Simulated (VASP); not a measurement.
# Al2Zn (P-3m1) in VASP: a series of runs, part 3 of 3

VASP 6.6.1.

### 5 Single point, PBEsol

Input file INCAR:

```
ALGO = Fast
EDIFF = 1E-6
ENCUT = 520
GGA = PS
ISIF = 2
ISMEAR = 0
LASPH = True
LCHARG = False
LREAL = False
LWAVE = False
NBANDS = 16
NELM = 60
PREC = Accurate
SIGMA = 0.15
```

Input file KPOINTS:

```
k-points
0
Gamma
  18 18 6
```

Input file POSCAR:

```
Al2Zn
1.0
    2.6299932400      0.0000000000      0.0000000000
   -1.3149966200      2.2776409576      0.0000000000
    0.0000000000      0.0000000000      7.8084499296
Al Zn
2 1
Direct
    0.3333333333      0.6666666667      0.2929301589
    0.6666666667      0.3333333333      0.7070698411
    0.0000000000      0.0000000000      0.0000000000
```

Potentials or basis: VASP PAW PBE potentials, release 64 (Al, Zn).

Run with:

```
$ cat potpaw_PBE.64/Al/POTCAR potpaw_PBE.64/Zn/POTCAR > POTCAR
$ mpirun -np 1 vasp_std > vasp.out
```

OUTCAR:

```text
EDIFF = 1E-6
   ENCUT = 520
   GGA = PS
   ISIF = 2
   ISMEAR = 0
   LASPH = True
   LREAL = False
   NELM = 60
   PREC = Accurate

 ion  position               nearest neighbor table
   1  0.333  0.667  0.293-   3 2.75   3 2.75   3 2.75
   2  0.667  0.333  0.707-   3 2.75   3 2.75   3 2.75
   3  0.000  0.000  0.000-   1 2.75   2 2.75   1 2.75   2 2.75   2 2.75   1 2.75

  LATTYP: Found a hexagonal cell.
 ALAT       =     2.6299932400
 C/A-ratio  =     2.9690000000

  Lattice vectors:

 A1 = (   2.6299932400,   0.0000000000,   0.0000000000)
 A2 = (  -1.3149966200,   2.2776409576,   0.0000000000)
 A3 = (   0.0000000000,   0.0000000000,   7.8084499296)

Analysis of symmetry for initial positions (statically):
=====================================================================
 Subroutine PRICEL returns:
 Original cell was already a primitive cell.

 Routine SETGRP: Setting up the symmetry group for a
 hexagonal supercell.

[... 161 lines left out ...]
 Free energy of the ion-electron system (eV)
  ---------------------------------------------------
  ext. energy  EPLUGINS =         0.00000000
  ---------------------------------------------------
  free energy    TOTEN  =        -9.23036301 eV

  energy without entropy =       -9.21717673  energy(sigma->0) =       -9.22376987

 E-fermi :   6.6731     XC(G=0): -10.7633

 val. band max:        6.6599416499   @ k =  -0.2222  -0.4444   0.3333
 cond. band min:       6.6922034144   @ k =   0.3889   0.0556   0.3333
 fundamental gap:      0.0322617644
 Fermi energy:         6.6731303229

 k-point     1 :       0.0000    0.0000    0.0000
  band No.  band energies     occupation
      1      -4.8512      2.00000
      2      -2.9243      2.00000
      3      -2.3031      2.00000
      4      -1.3775      2.00000
      5      -1.3775      2.00000
      6      -0.8923      2.00000
[... 433 lines left out ...]
      3      -1.2549      2.00000
      4      -1.1099      2.00000
      5      -0.7790      2.00000
      6       1.4549      2.00000
[... 8 lines left out ...]
     15      13.5324      0.00000
     16      14.2379      0.00000

 [... further k-points ...]
[... 5 lines left out ...]
  --------------------------------------------------------------------------------------
  -------------------------------------------------------------------------------------
  Total        3.4297162      3.4297162      0.2399035      0.0000000      0.0000000      0.0000000
  in kB      117.4800268    117.4800268      8.2175522      0.0000000      0.0000000      0.0000000
  external PRESSURE =      81.0592019 kB  Pullay stress =       0.0000000 kB

 VOLUME and BASIS-vectors are now :
 -----------------------------------------------------------------------------
  energy-cutoff  :      520.00
  volume of cell :       46.77
      direct lattice vectors                 reciprocal lattice vectors
     2.629993240  0.000000000  0.000000000     0.380229114  0.219525381  0.000000000
    -1.314996620  2.277640958  0.000000000     0.000000000  0.439050763  0.000000000
     0.000000000  0.000000000  7.808449930     0.000000000  0.000000000  0.128066391

 POSITION                                       TOTAL-FORCE (eV/Angst)
 -----------------------------------------------------------------------------------
     -0.00000      1.51843      2.28733         0.000000      0.000000      0.688557
      1.31500      0.75921      5.52112        -0.000000      0.000000     -0.688557
      0.00000      0.00000      0.00000        -0.000000      0.000000      0.000000
 -----------------------------------------------------------------------------------
    total drift:                               -0.000000     -0.000000     -0.000000

  FREE ENERGIE OF THE ION-ELECTRON SYSTEM (eV)
  ---------------------------------------------------
  free  energy   TOTEN  =        -9.2303630105 eV

  energy  without entropy=       -9.2171767274  energy(sigma->0) =       -9.22376987
```

stdout:

```text
POSCAR found type information on POSCAR AlZn
 POSCAR found :  2 types and       3 ions
 scaLAPACK will be used
 -----------------------------------------------------------------------------
|                                                                             |
|                                                                             |
|     You enforced a specific xc type in the INCAR file but a different       |
|     I HOPE YOU KNOW WHAT YOU ARE DOING!                                     |
|                                                                             |
 -----------------------------------------------------------------------------

 LDA part: xc-table for (Slater+PW92), standard interpolation
 POSCAR, INCAR and KPOINTS ok, starting setup
 FFT: planning ... GRIDC
 FFT: planning ... GRID_SOFT
 FFT: planning ... GRID
 WAVECAR not read
 entering main loop
```

Run time: 3.6 min. Hardware: 1 thread of Intel Xeon 8259CL, shared host; peak memory 0.27 GiB.

Results:

* Free energy: -9.2304 eV
* Pressure: 8.1 GPa
* Largest force: 0.689 eV/Å
* Band gap on the k mesh: zero (bands 9 and 10 overlap by 2.77 eV)

Forces on the atoms (eV/Å):
```
Al   0.000  0.000  0.689
Al   0.000  0.000 -0.689
Zn   0.000  0.000  0.000
```

Caveat: the stress differs along the axes, from 1 to 12 GPa; the PAW data sets were made with another functional, which shifts forces and pressure a little.

### 6 The runs side by side

| cell | gap on the mesh (eV) | pressure (GPa) | largest force (eV/Å) |
| --- | --- | --- | --- |
| a = 2.860, b = 2.860, c = 6.604 Å, angles 90.0, 90.0, 120.0°, 3 atoms, atomic positions A | none | 7.1 | 3.55 |
| a = 2.860, b = 2.860, c = 6.604 Å, angles 90.0, 90.0, 120.0°, 3 atoms, atomic positions B | none | 0.9 | 0.81 |
| a = 2.860, b = 2.860, c = 6.604 Å, angles 90.0, 90.0, 120.0°, 3 atoms, atomic positions C | none | 1.0 | 0.63 |
| a = 2.630, b = 2.630, c = 7.808 Å, angles 90.0, 90.0, 120.0°, 3 atoms, atomic positions D | none | 8.1 | 0.69 |

Alike in all rows: task single point; level PBEsol; potentials or basis VASP PAW PBE potentials, release 64 (Al, Zn); no spin polarisation; k mesh 18 × 18 × 6; cutoff (eV) 520; smearing gaussian 0.15 eV.

Caveats: the PAW data sets were made with another functional, which shifts forces and pressure a little; the stress differs along the axes, from 4 to 13 GPa (at least some runs); the stress differs along the axes, from 1 to 12 GPa (at least some runs).

Total energies depend on the potentials used, so only differences within one code and one set of settings carry meaning.

The gap in the log of VASP goes by the Fermi energy; the results here count the filled bands.